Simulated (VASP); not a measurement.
# GaSb: structure and properties in VASP

Wanted: the relaxed cell of GaSb and its properties. The steps: relaxing cell and atoms (LDA), second relaxation, single point with fields (LDA), bands along the symmetry lines (LDA), density of states (LDA), zone-centre phonons (LDA), independent-particle dielectric function (LDA) and total energy, forces and stress (LDA), changed input. The start is a computed cell from the Materials Project.

Calculated with VASP 6.6.1; LDA; plane waves and PAW (Ga_d, Sb).

## Step 1: Starting point

Before any relaxation, the start is as follows. It takes space group F-43m (No. 216, cubic). Conventional cell: a = 6.137 Å, b = 6.137 Å, c = 6.137 Å, α = 90.00°, β = 90.00°, γ = 90.00°. Nearest to Ga lie 4 Sb at 2.66 Å. Sb has 4 Ga at 2.66 Å nearest. Farther neighbours are not listed.

## Step 2: Relaxing cell and atoms (LDA)

Properties are meant for the cell that this level of theory prefers, so cell and atoms are relaxed first (ISIF = 3) until forces and stress are small; EDIFFG sets the threshold. LDA, the lowest rung, knows the local density alone.

File INCAR:

```
SYSTEM = GaSb
PREC = Accurate
ENCUT = 400
EDIFF = 1E-06
NELM = 100
ISMEAR = 0
SIGMA = 0.05
LREAL = .FALSE.
ALGO = Normal
GGA = CA
NBANDS = 15
LORBIT = 11
LWAVE = .FALSE.
LCHARG = .FALSE.
KPAR = 2
IBRION = 2
NSW = 60
ISIF = 3
EDIFFG = -0.01
```

File POSCAR:

```
GaSb
1.0
    0.0000000000      3.0686043160      3.0686043160
    3.0686043160      0.0000000000      3.0686043160
    3.0686043160      3.0686043160      0.0000000000
Ga Sb
1 1
Direct
    0.0000000000      0.0000000000      0.0000000000
    0.7500000000      0.7500000000      0.7500000000
```

File KPOINTS:

```
Automatic mesh
0
Gamma
8 8 8
0 0 0
```

Potentials, in the order of the species: Ga_d and Sb (LDA family, release 64).

Launch:

```sh
> mpirun -np 2 vasp_std
```

Output:

```text
[banner, memory and clock lines left out]
running    2 mpi-ranks, on    1 nodes
 distrk:  each k-point on    1 cores,    2 groups
 distr:  one band on    1 cores,    1 groups

 POSCAR found type information on POSCAR GaSb
 POSCAR found :  2 types and       2 ions
 LDA part: xc-table for (Slater(with rela. corr.)+CA(PZ))
 , standard interpolation
 POSCAR, INCAR and KPOINTS ok, starting setup
 FFT: planning ... GRIDC
 FFT: planning ... GRID_SOFT
 FFT: planning ... GRID
 WAVECAR not read
 entering main loop
       N       E                     dE             d eps       ncg     rms          rms(c)
DAV:   1     0.760782297980E+02    0.76078E+02   -0.76942E+03   886   0.126E+03
DAV:   2    -0.313798863064E+01   -0.79216E+02   -0.76348E+02  1024   0.274E+02
DAV:   3    -0.867110091534E+01   -0.55331E+01   -0.55239E+01  1024   0.634E+01
DAV:   4    -0.876704500165E+01   -0.95944E-01   -0.95927E-01  1066   0.957E+00
DAV:   5    -0.876957161220E+01   -0.25266E-02   -0.25266E-02  1107   0.134E+00    0.326E+00
DAV:   6    -0.868541741578E+01    0.84154E-01   -0.73887E-02  1276   0.432E+00    0.188E+00
DAV:   7    -0.865163255518E+01    0.33785E-01   -0.47137E-02  1024   0.173E+00    0.289E-01
DAV:   8    -0.865129023906E+01    0.34232E-03   -0.45690E-03  1083   0.816E-01    0.884E-02
DAV:   9    -0.865137667698E+01   -0.86438E-04   -0.33835E-04  1030   0.163E-01    0.371E-02
DAV:  10    -0.865137040416E+01    0.62728E-05   -0.16129E-05  1172   0.339E-02    0.135E-02
DAV:  11    -0.865137264491E+01   -0.22407E-05   -0.44618E-06   989   0.198E-02    0.494E-03
DAV:  12    -0.865137261732E+01    0.27587E-07   -0.20077E-07   638   0.341E-03
   1 F= -.86513726E+01 E0= -.86512973E+01  d E =-.865137E+01
 curvature:   0.00 expect dE= 0.000E+00 dE for cont linesearch  0.000E+00
 trial: gam= 0.00000 g(F)=  0.285E-45 g(S)=  0.438E-01 ort = 0.000E+00 (trialstep = 0.100E+01)
 search vector abs. value=  0.438E-01
 bond charge predicted
       N       E                     dE             d eps       ncg     rms          rms(c)
DAV:   1    -0.919278978052E+01   -0.54142E+00   -0.62979E+00  1094   0.388E+01    0.420E+00
DAV:   2    -0.877348442310E+01    0.41931E+00   -0.86807E-01  1080   0.205E+01    0.182E+00
DAV:   3    -0.867957374441E+01    0.93911E-01   -0.75453E-02  1080   0.402E+00    0.515E-01
DAV:   4    -0.866716010855E+01    0.12414E-01   -0.10149E-02   956   0.106E+00    0.163E-01
DAV:   5    -0.866608983348E+01    0.10703E-02   -0.84542E-04  1052   0.328E-01    0.462E-02
DAV:   6    -0.866606609452E+01    0.23739E-04   -0.50845E-05  1227   0.754E-02    0.123E-02
DAV:   7    -0.866606234124E+01    0.37533E-05   -0.16141E-06  1031   0.137E-02    0.440E-03
DAV:   8    -0.866606249268E+01   -0.15144E-06   -0.19021E-07   547   0.464E-03
   2 F= -.86660625E+01 E0= -.86660616E+01  d E =-.146899E-01
 trial-energy change:   -0.014690  1 .order   -0.013910   -0.043820    0.016001
 step:   0.7473(harm=  0.7325)  dis= 0.00000  next Energy=    -8.668072 (dE=-0.167E-01)
 bond charge predicted
       N       E                     dE             d eps       ncg     rms          rms(c)
DAV:   1    -0.870112271279E+01   -0.35060E-01   -0.42447E-01  1087   0.110E+01    0.103E+00
DAV:   2    -0.867524682099E+01    0.25876E-01   -0.45456E-02  1080   0.389E+00    0.472E-01
DAV:   3    -0.866876093718E+01    0.64859E-02   -0.71420E-03  1094   0.137E+00    0.104E-01
DAV:   4    -0.866808025781E+01    0.68068E-03   -0.73934E-04  1123   0.365E-01    0.367E-02
DAV:   5    -0.866801403823E+01    0.66220E-04   -0.44825E-05  1038   0.784E-02    0.108E-02
DAV:   6    -0.866801185053E+01    0.21877E-05   -0.95477E-06   982   0.526E-02    0.390E-03
DAV:   7    -0.866801188358E+01   -0.33053E-07   -0.41674E-07   540   0.475E-03
   3 F= -.86680119E+01 E0= -.86679846E+01  d E =-.166393E-01
 curvature:  -0.37 expect dE=-0.200E-05 dE for cont linesearch -0.200E-05
 trial: gam=-0.01106 g(F)=  0.695E-45 g(S)=  0.549E-05 ort = 0.490E-03 (trialstep = 0.949E+00)
 search vector abs. value=  0.787E-09
 reached required accuracy - stopping structural energy minimisation
```

Elapsed: 9 s, on 2 MPI ranks of Intel Xeon 6975P-C (Granite Rapids), shared host; peak memory 0.28 GiB.

Lines that name or quote the potential files are left out of all logs, and their timing lines are given in words.

Parts of OUTCAR (step 2):

```text
ion  position               nearest neighbor table
   1  0.000  0.000  0.000-   2 2.66   2 2.66   2 2.66   2 2.66
   2  0.750  0.750  0.750-   1 2.66   1 2.66   1 2.66   1 2.66

  LATTYP: Found a face centered cubic cell.
 ALAT       =     6.1372086320

 Subroutine GETGRP returns: Found 24 space group operations
 (whereof 24 operations were pure point group operations)

The static configuration has the point symmetry T_d .

 Found     29 irreducible k-points:

   k-points           NKPTS =     29   k-points in BZ     NKDIM =     29   number of bands    NBANDS=     15

   dimension x,y,z NGX =    28 NGY =   28 NGZ =   28
   dimension x,y,z NGXF=    56 NGYF=   56 NGZF=   56

   ENCUT  =  400.0 eV  29.40 Ry    5.42 a.u.   7.08  7.08  7.08*2*pi/ulx,y,z

   NELECT =      18.0000    total number of electrons

 k-points in reciprocal lattice and weights: Automatic mesh
   0.00000000  0.00000000  0.00000000       0.002
   0.12500000  0.00000000  0.00000000       0.016
   0.25000000  0.00000000  0.00000000       0.016
   0.37500000  0.00000000  0.00000000       0.016
   0.50000000  0.00000000  0.00000000       0.008
   0.12500000  0.12500000  0.00000000       0.012
   0.25000000  0.12500000  0.00000000       0.047
   0.37500000  0.12500000  0.00000000       0.047
   0.50000000  0.12500000  0.00000000       0.047
[...]
-0.37500000  0.50000000  0.12500000       0.023
  -0.25000000  0.50000000  0.25000000       0.012

 average (electrostatic) potential at core
       1 -66.5916       2 -88.3451

 E-fermi :   5.0912

 k-point     1 :       0.0000    0.0000    0.0000
  band No.  band energies     occupation
    ...
      5     -10.1349      2.00000
      6      -6.7243      2.00000
      7       5.0262      1.93387
      8       5.0262      1.93387
      9       5.0262      1.93386
     10       5.1367      0.19840
     11       7.7649      0.00000
     12       7.7649      0.00000
     13       7.7649      0.00000
     14      10.6651      0.00000
    ...

 k-point     2 :       0.1250    0.0000    0.0000
  band No.  band energies     occupation
    ...
      5     -10.1350      2.00000
      6      -6.5580      2.00000
      7       2.9864      2.00000
      8       4.7577      2.00000
      9       4.7577      2.00000
     10       6.0812      0.00000
     11       8.1252      0.00000
     12       8.1252      0.00000
     13       8.4438      0.00000
     14      11.5399      0.00000
    ...

 k-point     3 :       0.2500    0.0000    0.0000
  band No.  band energies     occupation
    ...
      5     -10.1353      2.00000
      6      -6.0831      2.00000
      7       0.8956      2.00000
      8       4.2880      2.00000
      9       4.2880      2.00000
     10       5.8124      0.00000
     11       8.6502      0.00000
     12       8.6502      0.00000
     13      10.2552      0.00000
     14      12.0810      0.00000
    ...

  Total       -0.0087067     -0.0087067     -0.0087067      0.0000000      0.0000000      0.0000000
  in kB       -0.2518366     -0.2518366     -0.2518366      0.0000000      0.0000000      0.0000000
  external PRESSURE =      -0.2518366 kB  Pullay stress =       0.0000000 kB

  energy-cutoff  :      400.00
  volume of cell :       55.39
      direct lattice vectors                 reciprocal lattice vectors
    -0.000000000  3.025560312  3.025560312    -0.165258646  0.165258646  0.165258646
     3.025560312  0.000000000  3.025560312     0.165258646 -0.165258646  0.165258646
     3.025560312  3.025560312 -0.000000000     0.165258646  0.165258646 -0.165258646

 POSITION                                       TOTAL-FORCE (eV/Angst)
 -----------------------------------------------------------------------------------
      0.00000      0.00000      0.00000         0.000000      0.000000      0.000000
      4.53834      4.53834      4.53834        -0.000000     -0.000000     -0.000000
 -----------------------------------------------------------------------------------
    total drift:                               -0.000001     -0.000001     -0.000001

  FREE ENERGIE OF THE ION-ELECTRON SYSTEM (eV)
  ---------------------------------------------------
  free  energy   TOTEN  =        -8.6680118836 eV

  energy  without entropy=       -8.6679572341  energy(sigma->0) =       -8.66798456

 reached required accuracy - stopping structural energy minimisation

 total charge
# of ion       s       p       d       tot
------------------------------------------
    1        0.918   0.800   9.966  11.685
    2        1.135   1.366   0.031   2.531
--------------------------------------------------
tot          2.053   2.166   9.997  14.216

[... 3 further parts left out ...]
```

The gap is read on the k-mesh alone, so it is an upper bound where the band edges lie off the mesh. The run keeps the 24 symmetry operations of its start, so it cannot find a distortion of lower symmetry.

Step by step:

```
step  energy less that of the first step (eV)  largest force (eV/Å)  pressure (GPa)  volume (Å³)
   1                                   0.0000                0.0000           -2.16        57.79
   2                                  -0.0147                0.0000            0.83        54.60
   3                                  -0.0166                0.0000           -0.03        55.39
```

```
conventional cell, symmetrised  before  after  change
                         a (Å)   6.137  6.051  -1.4 %
                         b (Å)   6.137  6.051  -1.4 %
                         c (Å)   6.137  6.051  -1.4 %
              volume (Å³/atom)   28.89  27.70  -4.1 %
```

The relaxed structure:

```
Ga Sb
1.0
     0.00000    3.02556    3.02556
     3.02556    0.00000    3.02556
     3.02556    3.02556    0.00000
Ga Sb
1 1
Cartesian
  0.0000 0.0000 0.0000
  4.5383 4.5383 4.5383
```

Numbers from this step:

* electrons: 18
* bands: 15
* irreducible k-points: 29
* symmetry operations: 24
* free energy (TOTEN): -8.668 eV
* Fermi energy: 5.091 eV
* pressure: -0.02518 GPa
* metallic: no
* valence top at k: 0, 0, 0
* conduction bottom at k: 0, 0, 0
* least direct gap at k: 0, 0, 0
* SCF cycles over all ionic steps: 27
* gap on the k-mesh: 0.1105 eV
* least direct gap on the k-mesh: 0.1105 eV

It ends with forces that vanish by symmetry and a pressure of -0.03 GPa.

## Step 3: Second relaxation

A relaxation keeps the plane waves of the cell it began with, so it is repeated from the new cell, on a basis made for it.

INCAR is that of step 2.

File POSCAR:

```
GaSb
1.0
    0.0000000000      3.0255603118      3.0255603118
    3.0255603118      0.0000000000      3.0255603118
    3.0255603118      3.0255603118      0.0000000000
Ga Sb
1 1
Direct
    0.0000000000      0.0000000000      0.0000000000
    0.7500000000      0.7500000000      0.7500000000
```

KPOINTS is that of step 2.

Launch:

```sh
> mpirun -np 2 vasp_std
```

Output:

```text
[... set-up lines as in an earlier step ...]
 entering main loop
       N       E                     dE             d eps       ncg     rms          rms(c)
DAV:   1     0.714349308519E+02    0.71435E+02   -0.77137E+03   878   0.126E+03
DAV:   2    -0.346616529710E+01   -0.74901E+02   -0.72249E+02  1031   0.265E+02
DAV:   3    -0.869846406265E+01   -0.52323E+01   -0.52221E+01  1038   0.615E+01
DAV:   4    -0.879326906059E+01   -0.94805E-01   -0.94795E-01  1090   0.949E+00
DAV:   5    -0.879548823526E+01   -0.22192E-02   -0.22191E-02  1140   0.123E+00    0.344E+00
DAV:   6    -0.870319213083E+01    0.92296E-01   -0.76605E-02  1253   0.449E+00    0.200E+00
DAV:   7    -0.866602753889E+01    0.37165E-01   -0.54287E-02  1059   0.186E+00    0.298E-01
DAV:   8    -0.866576758141E+01    0.25996E-03   -0.48097E-03  1027   0.848E-01    0.104E-01
DAV:   9    -0.866584736351E+01   -0.79782E-04   -0.35161E-04  1090   0.167E-01    0.410E-02
DAV:  10    -0.866583946497E+01    0.78985E-05   -0.18735E-05  1088   0.375E-02    0.135E-02
DAV:  11    -0.866584183379E+01   -0.23688E-05   -0.43872E-06  1046   0.197E-02    0.548E-03
DAV:  12    -0.866584179541E+01    0.38382E-07   -0.21323E-07   624   0.353E-03
   1 F= -.86658418E+01 E0= -.86658144E+01  d E =-.866584E+01
 curvature:   0.00 expect dE= 0.000E+00 dE for cont linesearch  0.000E+00
 trial: gam= 0.00000 g(F)=  0.157E-44 g(S)=  0.275E-04 ort = 0.000E+00 (trialstep = 0.100E+01)
 search vector abs. value=  0.275E-04
 reached required accuracy - stopping structural energy minimisation
```

It took 4.2 s on 2 MPI ranks; peak memory 0.27 GiB.

OUTCAR, selected parts (step 3):

```text
  LATTYP: Found a face centered cubic cell.
 ALAT       =     6.0511206236

The static configuration has the point symmetry T_d .

 Found     29 irreducible k-points:

   ENCUT  =  400.0 eV  29.40 Ry    5.42 a.u.   6.98  6.98  6.98*2*pi/ulx,y,z

   NELECT =      18.0000    total number of electrons

 E-fermi :   5.0911

 k-point     1 :       0.0000    0.0000    0.0000
  band No.  band energies     occupation
    ...
      5     -10.1338      2.00000
      6      -6.7244      2.00000
      7       5.0262      1.93363
      8       5.0262      1.93363
      9       5.0262      1.93362
     10       5.1365      0.19913
     11       7.7648      0.00000
     12       7.7648      0.00000
     13       7.7648      0.00000
     14      10.6651      0.00000
    ...

 k-point     2 :       0.1250    0.0000    0.0000
  band No.  band energies     occupation
    ...
      5     -10.1341      2.00000
      6      -6.5581      2.00000
      7       2.9863      2.00000
      8       4.7576      2.00000
      9       4.7576      2.00000
     10       6.0811      0.00000
     11       8.1251      0.00000
     12       8.1251      0.00000
     13       8.4437      0.00000
     14      11.5398      0.00000
    ...

  Total       -0.0194914     -0.0194914     -0.0194914      0.0000000      0.0000000      0.0000000
  in kB       -0.5637746     -0.5637746     -0.5637746      0.0000000      0.0000000      0.0000000
  external PRESSURE =      -0.5637746 kB  Pullay stress =       0.0000000 kB

  energy-cutoff  :      400.00
  volume of cell :       55.39
      direct lattice vectors                 reciprocal lattice vectors
     0.000000000  3.025560312  3.025560312    -0.165258646  0.165258646  0.165258646
     3.025560312  0.000000000  3.025560312     0.165258646 -0.165258646  0.165258646
     3.025560312  3.025560312  0.000000000     0.165258646  0.165258646 -0.165258646

  FREE ENERGIE OF THE ION-ELECTRON SYSTEM (eV)
  ---------------------------------------------------
  free  energy   TOTEN  =        -8.6658417954 eV

  energy  without entropy=       -8.6657869902  energy(sigma->0) =       -8.66581439

[... 7 parts as in an earlier step ...]

[... 6 further parts left out ...]
```

CONTCAR:

```
GaSb
   1.00000000000000
     0.0000000000000000    3.0255603118000001    3.0255603118000001
     3.0255603118000001    0.0000000000000000    3.0255603118000001
     3.0255603118000001    3.0255603118000001    0.0000000000000000
  Ga              Sb
     1     1
Direct
     0.0000000000000000    0.0000000000000000    0.0000000000000000
     0.7500000000000000    0.7500000000000000    0.7500000000000000
```

Little changed from the start: no atom moved by 0.005 Å and no cell edge by 0.1 %.

This step gave:

| Property | Result |
| --- | --- |
| free energy (TOTEN) | -8.666 eV |
| pressure | -0.05638 GPa |
| SCF cycles over all ionic steps | 12 |
| gap on the k-mesh | 0.1103 eV |
| least direct gap on the k-mesh | 0.1103 eV |

It ends with forces that vanish by symmetry and a pressure of -0.06 GPa. The volume moved by under 0.01 %: the run met its threshold at the first step.

(Continued in part 2 of 4.)

[Lines on the potential files, build, host, timing and source positions are cut from VASP's logs without a mark.]

[Logs are printed without paths, hosts, clocks, repeated set-up lines and the standing remarks that a program may print on its own settings, such as how far it seeks lower states.]

[Hosts, paths, dates, database ids (printed as entryN), source tags and the programs' standing remarks are cut or masked in the printed files.]

[A measured line is paired with the nearest computed mode of its activity, which favours agreement.]

[In band tables of VASP the shares of atoms and orbitals are scaled to a sum of 1 inside the atoms' spheres.]
